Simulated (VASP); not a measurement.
# TcNi (P-6m2) in VASP: further runs

Runs on TcNi. Level: PBEsol. Tasks: single point.

All numbers are computed with VASP 6.6.1; they aren't measurements. Logs are shortened: lines on timing, memory, paths and dates and some standing lists are left out, and cuts for length are marked.

## Step 1: The cell of the first run

Symmetry: P-6m2, No. 187, hexagonal system. The conventional cell has a = 2.654 Å, b = 2.654 Å, c = 4.201 Å, α = 90.00°, β = 90.00°, γ = 120.00°. Within 3.4 Å of Ni (site symmetry -6m2) lie 6 Tc at 2.60 Å and 6 Ni at 2.65 Å. Tc (site symmetry -6m2) has 6 Ni at 2.60 Å and 6 Tc at 2.65 Å within 3.4 Å.

## Step 2: Single point, PBEsol, collinear spin, zero start

The input, INCAR:

```
  PREC = Accurate
  ENCUT = 520
  EDIFF = 1E-6
  ISMEAR = 1
  SIGMA = 0.05
  LREAL = F
  LASPH = T
  NELM = 150
  ALGO = Normal
  ISIF = 2
  LWAVE = F
  LCHARG = F
  ISPIN = 2
  MAGMOM = 0 0
  LORBIT = 11
  NUPDOWN = 0.0
  LMAXMIX = 4
  GGA = PS
  NBANDS = 22
```

The input, KPOINTS:

```
regular mesh
0
Gamma
  10 10 6
```

The input, POSCAR:

```
TcNi
1.0
    2.6541640000      0.0000000000      0.0000000000
   -1.3270820000      2.2985730000      0.0000000000
    0.0000000000      0.0000000000      4.2009230000
Ni Tc
1 1
Direct
    0.0000000000      0.0000000000      0.5000000000
    0.6666666667      0.3333333333      0.0000000000
```

Potentials or basis: VASP PAW PBE potentials, release 64 (Ni, Tc_pv).

Run with:

```console
> cat potpaw_PBE.64/Ni/POTCAR potpaw_PBE.64/Tc_pv/POTCAR > POTCAR
> mpirun -np 1 vasp_std > vasp.out
```

OUTCAR:

```text
PREC = Accurate
   ENCUT = 520
   EDIFF = 1E-6
   ISMEAR = 1
   LREAL = F
   LASPH = T
   NELM = 150
   ISIF = 2
   ISPIN = 2
   LORBIT = 11
   NUPDOWN = 0.0
   GGA = PS

 ion  position               nearest neighbor table
   1  0.000  0.000  0.500-   2 2.60   2 2.60   2 2.60   2 2.60   2 2.60   2 2.60
   2  0.667  0.333  0.000-   1 2.60   1 2.60   1 2.60   1 2.60   1 2.60   1 2.60

  LATTYP: Found a hexagonal cell.
 ALAT       =     2.6541640000
 C/A-ratio  =     1.5827669277

  Lattice vectors:

 A1 = (   2.6541640000,   0.0000000000,   0.0000000000)
 A2 = (  -1.3270820000,   2.2985730000,   0.0000000000)
 A3 = (   0.0000000000,   0.0000000000,   4.2009230000)

Analysis of symmetry for initial positions (statically):
=====================================================================
 Subroutine PRICEL returns:
 Original cell was already a primitive cell.

 Routine SETGRP: Setting up the symmetry group for a
 hexagonal supercell.

 Subroutine GETGRP returns: Found 12 space group operations
 (whereof 12 operations were pure point group operations)
 out of a pool of 24 trial point group operations.

The static configuration has the point symmetry D_3h.

Analysis of symmetry for dynamics (positions and initial velocities):
=====================================================================
 Subroutine PRICEL returns:
 Original cell was already a primitive cell.

 Routine SETGRP: Setting up the symmetry group for a
 hexagonal supercell.

 Subroutine GETGRP returns: Found 12 space group operations
 (whereof 12 operations were pure point group operations)
 out of a pool of 24 trial point group operations.

The dynamic configuration has the point symmetry D_3h.

Analysis of structural, dynamic, and magnetic symmetry:
=====================================================================
 Subroutine PRICEL returns:
 Original cell was already a primitive cell.

 Routine SETGRP: Setting up the symmetry group for a
 hexagonal supercell.

 Subroutine GETGRP returns: Found 12 space group operations
 (whereof 12 operations were pure point group operations)
 out of a pool of 24 trial point group operations.

The overall configuration has the point symmetry D_3h.

 Subroutine INISYM returns: Found 12 space group operations
 (whereof 12 operations are pure point group operations),
 and found     1 'primitive' translations

[... 115 lines left out ...]
  volume/ion in A,a.u.               =      12.81        86.48
  Fermi-wavevector in a.u.,A,eV,Ry     =   1.579091  2.984049 33.926517  2.493529
  Thomas-Fermi vector in A             =   2.679523
   LORBIT       =     11    0 simple, 1 ext, 2 COOP (PROOUT), +10 PAW based schemes
   GGA     = PS    functional components
   LHFCALC =     F    Hartree Fock is set to
   AEXX    =    0.0000 exact exchange contribution
   IVDW    =     0    specifies the selected vdW correction
   LEPSILON=     F    determine dielectric tensor
   LRPA    =     F    only Hartree local field effects (RPA)
 spin polarized calculation
 Methfessel and Paxton  Order N= 1 SIGMA  =   0.05
  energy-cutoff  :      520.00
  volume of cell :       25.63
 maximum number of plane-waves:       703
 NGX is ok and might be reduce to    20
   NGX =  9   NGY =  9   NGZ = 15

 number of electron      22.9999994 magnetization       0.0000000

 number of electron      22.9999994 magnetization      -0.0000000

 Free energy of the ion-electron system (eV)
  ---------------------------------------------------
  ext. energy  EPLUGINS =         0.00000000
  ---------------------------------------------------
  free energy    TOTEN  =       -17.20432978 eV

  energy without entropy =      -17.20469140  energy(sigma->0) =      -17.20445032

 E-fermi :  10.9996     XC(G=0): -13.6101

 val. band max:       10.9968722640   @ k =   0.3000   0.2000   0.5000
 cond. band min:      11.0009543984   @ k =   0.4000   0.2000   0.1667
 fundamental gap:      0.0040821344
 Fermi energy:        10.9996094850

 spin component 1

 k-point     1 :       0.0000    0.0000    0.0000
  band No.  band energies     occupation
      1     -28.1596      1.00000
      2     -27.3451      1.00000
      3     -27.3451      1.00000
      4       2.7515      1.00000
      5       5.7090      1.00000
      6       8.9728      1.00000
[... 589 lines left out ...]
     21      30.0896      0.00000
     22      32.1863      0.00000

 [... further k-points ...]

 spin component 2

 k-point     1 :       0.0000    0.0000    0.0000
  band No.  band energies     occupation
      1     -28.1596      1.00000
      2     -27.3451      1.00000
      3     -27.3451      1.00000
      4       2.7515      1.00000
      5       5.7090      1.00000
      6       8.9728      1.00000
[... 589 lines left out ...]
     21      30.0896      0.00000
     22      32.1863      0.00000

 [... further k-points ...]

------------------------ aborting loop because EDIFF is reached ----------------------------------------

  FORCE on cell =-STRESS in cart. coord.  units (eV):
  Direction    XX          YY          ZZ          XY          YZ          ZX
  --------------------------------------------------------------------------------------
  -------------------------------------------------------------------------------------
  Total       -1.7830462     -1.7830455     -1.7313390      0.0000000      0.0000000      0.0000000
  in kB     -111.4659991   -111.4659554   -108.2335507      0.0000000      0.0000000      0.0000000
  external PRESSURE =    -110.3885017 kB  Pullay stress =       0.0000000 kB

 VOLUME and BASIS-vectors are now :
 -----------------------------------------------------------------------------
  energy-cutoff  :      520.00
  volume of cell :       25.63
      direct lattice vectors                 reciprocal lattice vectors
     2.654164000  0.000000000  0.000000000     0.376766470  0.217526265  0.000000000
    -1.327082000  2.298573000  0.000000000     0.000000000  0.435052530  0.000000000
     0.000000000  0.000000000  4.200923000     0.000000000  0.000000000  0.238042925

 POSITION                                       TOTAL-FORCE (eV/Angst)
 -----------------------------------------------------------------------------------
      0.00000      0.00000      2.10046         0.000000      0.000000      0.000000
      1.32708      0.76619      0.00000        -0.000000      0.000000      0.000000
 -----------------------------------------------------------------------------------
    total drift:                               -0.000000      0.000002      0.000000

  FREE ENERGIE OF THE ION-ELECTRON SYSTEM (eV)
  ---------------------------------------------------
  free  energy   TOTEN  =       -17.2043297753 eV

  energy  without entropy=      -17.2046913988  energy(sigma->0) =      -17.20445032

 total charge

# of ion       s       p       d       tot
------------------------------------------
    1        0.488   0.516   8.301   9.305
    2        0.483   6.484   5.108  12.076
--------------------------------------------------
tot          0.971   7.000  13.410  21.380

 magnetization (x)

# of ion       s       p       d       tot
------------------------------------------
    1       -0.000  -0.000  -0.000  -0.000
    2       -0.000  -0.000   0.000   0.000
--------------------------------------------------
tot         -0.000  -0.000   0.000  -0.000
```

OSZICAR:

```text
N       E                     dE             d eps       ncg     rms          rms(c)
DAV:   1     0.188965638084E+03    0.18897E+03   -0.12143E+04  5192   0.129E+03
DAV:   2    -0.126296299603E+02   -0.20160E+03   -0.19296E+03  5108   0.314E+02
DAV:   3    -0.198587114142E+02   -0.72291E+01   -0.71392E+01  5624   0.696E+01
DAV:   4    -0.199363601907E+02   -0.77649E-01   -0.77626E-01  5506   0.703E+00
DAV:   5    -0.199381700981E+02   -0.18099E-02   -0.18099E-02  5780   0.112E+00    0.233E+01
DAV:   6    -0.296599164822E+02   -0.97217E+01   -0.10512E+02  5898   0.130E+02    0.330E+01
DAV:   7    -0.178818411391E+02    0.11778E+02   -0.14940E+01  6168   0.553E+01    0.860E+00
DAV:   8    -0.181043315615E+02   -0.22249E+00   -0.11612E+01  6398   0.387E+01    0.113E+01
DAV:   9    -0.172130475564E+02    0.89128E+00   -0.50238E+00  6832   0.197E+01    0.116E+00
DAV:  10    -0.172169733151E+02   -0.39258E-02   -0.67953E-02  6794   0.228E+00    0.130E+00
DAV:  11    -0.172059989661E+02    0.10974E-01   -0.21119E-02  6768   0.155E+00    0.523E-01
DAV:  12    -0.172048180397E+02    0.11809E-02   -0.18567E-03  6196   0.428E-01    0.290E-01
DAV:  13    -0.172046196740E+02    0.19837E-03   -0.19205E-04  7314   0.128E-01    0.201E-01
DAV:  14    -0.172043508110E+02    0.26886E-03   -0.66555E-04  6368   0.267E-01    0.547E-02
DAV:  15    -0.172043302412E+02    0.20570E-04   -0.75989E-05  7542   0.790E-02    0.921E-03
DAV:  16    -0.172043297753E+02    0.46585E-06   -0.71591E-06  4776   0.238E-02
   1 F= -.17204330E+02 E0= -.17204450E+02  d E =0.361623E-03  mag=     0.0000
```

It took 42 s on 1 thread of AMD EPYC 7R13 (Zen 3), shared host; peak memory 0.15 GiB.

What came out:

* Free energy: -17.2043 eV
* Pressure: -11.0 GPa
* Net moment: 0.00 μB per cell
* Valence electrons inside the program's atomic spheres: Ni 9.30; Tc 12.08

Caveat: the cell stands under tension; the PAW data sets were made with another functional, which shifts forces and pressure a little; the total moment is fixed, so each spin has its own Fermi level.

## Step 3: Single point, PBEsol, collinear spin, ferromagnetic start

The input, INCAR:

```
SYSTEM = TcNi
PREC = Accurate
ENCUT = 520
EDIFF = 1E-6
ISMEAR = 1
SIGMA = 0.05
LREAL = .FALSE.
LASPH = .TRUE.
NELM = 150
ALGO = Normal
ISIF = 2
LWAVE = .FALSE.
LCHARG = .FALSE.
ISPIN = 2
MAGMOM = 0.2 0.12
LORBIT = 11
NUPDOWN = 0.3
LMAXMIX = 4
GGA = PS
NBANDS = 22
```

The input, KPOINTS:

```
Automatic mesh
0
G
  10 10 6
  0 0 0
```

POSCAR is that of step 2.

Potentials or basis: VASP PAW PBE potentials, release 64 (Ni, Tc_pv).

Run with:

```console
> cat potpaw_PBE.64/Ni/POTCAR potpaw_PBE.64/Tc_pv/POTCAR > POTCAR
> mpirun -np 1 vasp_std > vasp.out
```

Wall time 44 s (1 thread of AMD EPYC 7R13 (Zen 3), shared host); peak memory 0.15 GiB.

The run converged. Its results:

| Property | Result |
| --- | --- |
| Free energy | -17.2034 eV |
| Pressure | -10.5 GPa |
| Net moment | 0.30 μB per cell |
| Site moments | Ni +0.17; Tc +0.13 μB |
| Valence electrons inside the program's atomic spheres | Ni 9.31; Tc 12.07 |

Stress tensor (GPa, compression positive):
```
-10.68   0.00   0.00
  0.00 -10.68   0.00
  0.00   0.00 -10.01
```

Caveat: the cell stands under tension; the PAW data sets were made with another functional, which shifts forces and pressure a little; the total moment is fixed, so each spin has its own Fermi level and the state may be an excited one.

## Step 4: Single point, PBEsol, collinear spin, ferromagnetic start

Changes to INCAR since step 3:

```diff
@@ -3,3 +3,3 @@
 ENCUT = 520
-EDIFF = 1E-6
+EDIFF = 1E-7
 ISMEAR = 1
@@ -14,5 +14,5 @@
 ISPIN = 2
-MAGMOM = 0.2 0.12
+MAGMOM = 0.36 0.26
 LORBIT = 11
-NUPDOWN = 0.3
+NUPDOWN = 0.6
 LMAXMIX = 4
```

KPOINTS is that of step 3.

POSCAR is that of step 3.

Run with:

```console
> cat potpaw_PBE.64/Ni/POTCAR potpaw_PBE.64/Tc_pv/POTCAR > POTCAR
> mpirun -np 1 vasp_std > vasp.out
```

It took 49 s on 1 thread of AMD EPYC 7R13 (Zen 3), shared host; peak memory 0.15 GiB.

Results (log left out):

* Free energy: -17.2005 eV
* Pressure: -10.2 GPa
* Net moment: 0.60 μB per cell
* Site moments: Ni +0.32; Tc +0.27 μB
* Valence electrons inside the program's atomic spheres: Ni 9.30; Tc 12.07

Stress tensor (GPa, compression positive):
```
-10.94   0.00   0.00
  0.00 -10.94   0.00
  0.00   0.00  -8.77
```

Caveat: the cell stands under tension; the PAW data sets were made with another functional, which shifts forces and pressure a little; the total moment is fixed, so each spin has its own Fermi level and the state may be an excited one.

## Step 5: Single point, PBEsol, collinear spin, ferromagnetic start

The input, INCAR:

```
SYSTEM = TcNi
ALGO = Normal
EDIFF = 1E-7
ENCUT = 520
GGA = PS
ISIF = 2
ISMEAR = 1
ISPIN = 2
LASPH = .True.
LCHARG = .True.
LELF = .True.
LMAXMIX = 4
LORBIT = 11
LREAL = .False.
LVHAR = .True.
LWAVE = .False.
MAGMOM = 0.53 0.4
NBANDS = 22
NELM = 150
NUPDOWN = 0.9
PREC = Accurate
SIGMA = 0.05
```

The input, KPOINTS:

```
k-points
0
Gamma
  10 10 6
  0 0 0
```

POSCAR is that of step 4.

Run with:

```console
> cat potpaw_PBE.64/Ni/POTCAR potpaw_PBE.64/Tc_pv/POTCAR > POTCAR
> mpirun -np 1 vasp_std > vasp.out
```

Wall time 49 s (1 thread of AMD EPYC 7R13 (Zen 3), shared host); peak memory 0.15 GiB.

The run converged. Its results:

* Free energy: -17.1627 eV
* Pressure: -9.4 GPa
* Net moment: 0.90 μB per cell
* Site moments: Ni +0.46; Tc +0.42 μB
* Valence electrons inside the program's atomic spheres: Ni 9.30; Tc 12.08

Stress tensor (GPa, compression positive):
```
-10.33   0.00   0.00
  0.00 -10.33   0.00
  0.00   0.00  -7.64
```

Caveat: the cell stands under tension; the PAW data sets were made with another functional, which shifts forces and pressure a little; the total moment is fixed, so each spin has its own Fermi level and the state may be an excited one.

## Step 6: Single point, PBEsol, collinear spin, ferromagnetic start

The input, INCAR:

```
SYSTEM = TcNi
PREC = Accurate ; ENCUT = 520
EDIFF = 1E-6 ; ISMEAR = 1
SIGMA = 0.05 ; LREAL = .False.
LASPH = .True. ; NELM = 150
ALGO = Normal ; ISIF = 2
LWAVE = .False. ; LCHARG = .False.
ISPIN = 2 ; MAGMOM = 0.85 0.69
LORBIT = 11 ; NUPDOWN = 1.5
LMAXMIX = 4 ; GGA = PS
NBANDS = 22
```

The input, KPOINTS:

```
regular mesh
0
Gamma
  10 10 6
  0 0 0
```

POSCAR is that of step 5.

Potentials or basis: VASP PAW PBE potentials, release 64 (Ni, Tc_pv).

Run with:

```console
> cat potpaw_PBE.64/Ni/POTCAR potpaw_PBE.64/Tc_pv/POTCAR > POTCAR
> mpirun -np 1 vasp_std > vasp.out
```

OUTCAR:

```text
SYSTEM = TcNi
   PREC = Accurate
   ENCUT = 520
   EDIFF = 1E-6
   ISMEAR = 1
   LREAL = .False.
   LASPH = .True.
   NELM = 150
   ISIF = 2
   ISPIN = 2
   LORBIT = 11
   NUPDOWN = 1.5
   GGA = PS

 ion  position               nearest neighbor table
   1  0.000  0.000  0.500-   2 2.60   2 2.60   2 2.60   2 2.60   2 2.60   2 2.60
   2  0.667  0.333  0.000-   1 2.60   1 2.60   1 2.60   1 2.60   1 2.60   1 2.60

  LATTYP: Found a hexagonal cell.
 ALAT       =     2.6541640000
 C/A-ratio  =     1.5827669277

  Lattice vectors:

 A1 = (   2.6541640000,   0.0000000000,   0.0000000000)
 A2 = (  -1.3270820000,   2.2985730000,   0.0000000000)
 A3 = (   0.0000000000,   0.0000000000,   4.2009230000)

Analysis of symmetry for initial positions (statically):
=====================================================================
 Subroutine PRICEL returns:
 Original cell was already a primitive cell.

 Routine SETGRP: Setting up the symmetry group for a
 hexagonal supercell.

 Subroutine GETGRP returns: Found 12 space group operations
 (whereof 12 operations were pure point group operations)
[... 793 lines left out ...]
  band No.  band energies     occupation
      1     -27.7074      1.00000
      2     -26.9906      1.00000
      3     -26.9906      1.00000
      4       2.8331      1.00000
      5       5.9741      1.00000
      6       9.2855      1.00000
[... 589 lines left out ...]
     21      30.2676      0.00000
     22      32.3478      0.00000

 [... further k-points ...]
[... 5 lines left out ...]
  --------------------------------------------------------------------------------------
  -------------------------------------------------------------------------------------
  Total       -1.0970146     -1.0970142     -0.7159479      0.0000000      0.0000000      0.0000000
  in kB      -68.5791694    -68.5791425    -44.7570251      0.0000000      0.0000000      0.0000000
  external PRESSURE =     -60.6384457 kB  Pullay stress =       0.0000000 kB

 VOLUME and BASIS-vectors are now :
 -----------------------------------------------------------------------------
  energy-cutoff  :      520.00
  volume of cell :       25.63
      direct lattice vectors                 reciprocal lattice vectors
     2.654164000  0.000000000  0.000000000     0.376766470  0.217526265  0.000000000
    -1.327082000  2.298573000  0.000000000     0.000000000  0.435052530  0.000000000
     0.000000000  0.000000000  4.200923000     0.000000000  0.000000000  0.238042925

 POSITION                                       TOTAL-FORCE (eV/Angst)
 -----------------------------------------------------------------------------------
      0.00000      0.00000      2.10046         0.000000     -0.000000      0.000000
      1.32708      0.76619      0.00000        -0.000000      0.000000      0.000000
 -----------------------------------------------------------------------------------
    total drift:                               -0.000000      0.000002      0.000000

  FREE ENERGIE OF THE ION-ELECTRON SYSTEM (eV)
  ---------------------------------------------------
  free  energy   TOTEN  =       -16.9467726044 eV

  energy  without entropy=      -16.9467786405  energy(sigma->0) =      -16.94677462

 total charge

# of ion       s       p       d       tot
------------------------------------------
    1        0.497   0.519   8.273   9.289
    2        0.485   6.488   5.119  12.092
--------------------------------------------------
tot          0.982   7.007  13.392  21.380

 magnetization (x)

# of ion       s       p       d       tot
------------------------------------------
    1        0.004   0.013   0.726   0.744
    2        0.010   0.028   0.680   0.719
--------------------------------------------------
tot          0.015   0.042   1.406   1.463
```

stdout:

```text
POSCAR found type information on POSCAR NiTc
 POSCAR found :  2 types and       2 ions
 scaLAPACK will be used
 -----------------------------------------------------------------------------
|                                                                             |
|                                                                             |
|     You enforced a specific xc type in the INCAR file but a different       |
|     I HOPE YOU KNOW WHAT YOU ARE DOING!                                     |
|                                                                             |
 -----------------------------------------------------------------------------

 LDA part: xc-table for (Slater+PW92), standard interpolation
 POSCAR, INCAR and KPOINTS ok, starting setup
 FFT: planning ... GRIDC
 FFT: planning ... GRID_SOFT
 FFT: planning ... GRID
 WAVECAR not read
 entering main loop
```

Wall time 46 s (1 thread of AMD EPYC 7R13 (Zen 3), shared host); peak memory 0.15 GiB.

Results:

```
Free energy                                           : -16.9468 eV
Pressure                                              : -6.1 GPa
Net moment                                            : 1.50 μB per cell
Site moments                                          : Ni +0.74; Tc +0.72 μB
Valence electrons inside the program's atomic spheres : Ni 9.29; Tc 12.09
```

Stress tensor (GPa, compression positive):
```
-6.86  0.00  0.00
 0.00 -6.86  0.00
 0.00  0.00 -4.48
```

Caveat: the cell stands under tension; the PAW data sets were made with another functional, which shifts forces and pressure a little; the total moment is fixed, so each spin has its own Fermi level and the state may be an excited one.

## Step 7: Summary

```csv
spin,fixed moment (μB),pressure (GPa),moment (μB)
"collinear, zero start",0.0,-11.0,0.00
"collinear, ferromagnetic start",0.3,-10.5,0.30
"collinear, ferromagnetic start",0.6,-10.2,0.60
"collinear, ferromagnetic start",0.9,-9.4,0.90
"collinear, ferromagnetic start",1.5,-6.1,1.50
```

Alike in all rows: task single point; level PBEsol; potentials or basis VASP PAW PBE potentials, release 64 (Ni, Tc_pv); cell as given; k mesh 10 × 10 × 6; cutoff (eV) 520; smearing methfessel-paxton 0.05 eV.

Caveats: the cell stands under tension; the PAW data sets were made with another functional, which shifts forces and pressure a little; the total moment is fixed, so each spin has its own Fermi level and the state may be an excited one (at least some runs); the total moment is fixed, so each spin has its own Fermi level (at least some runs).

Absolute energies hang on the potentials; compare differences alone.
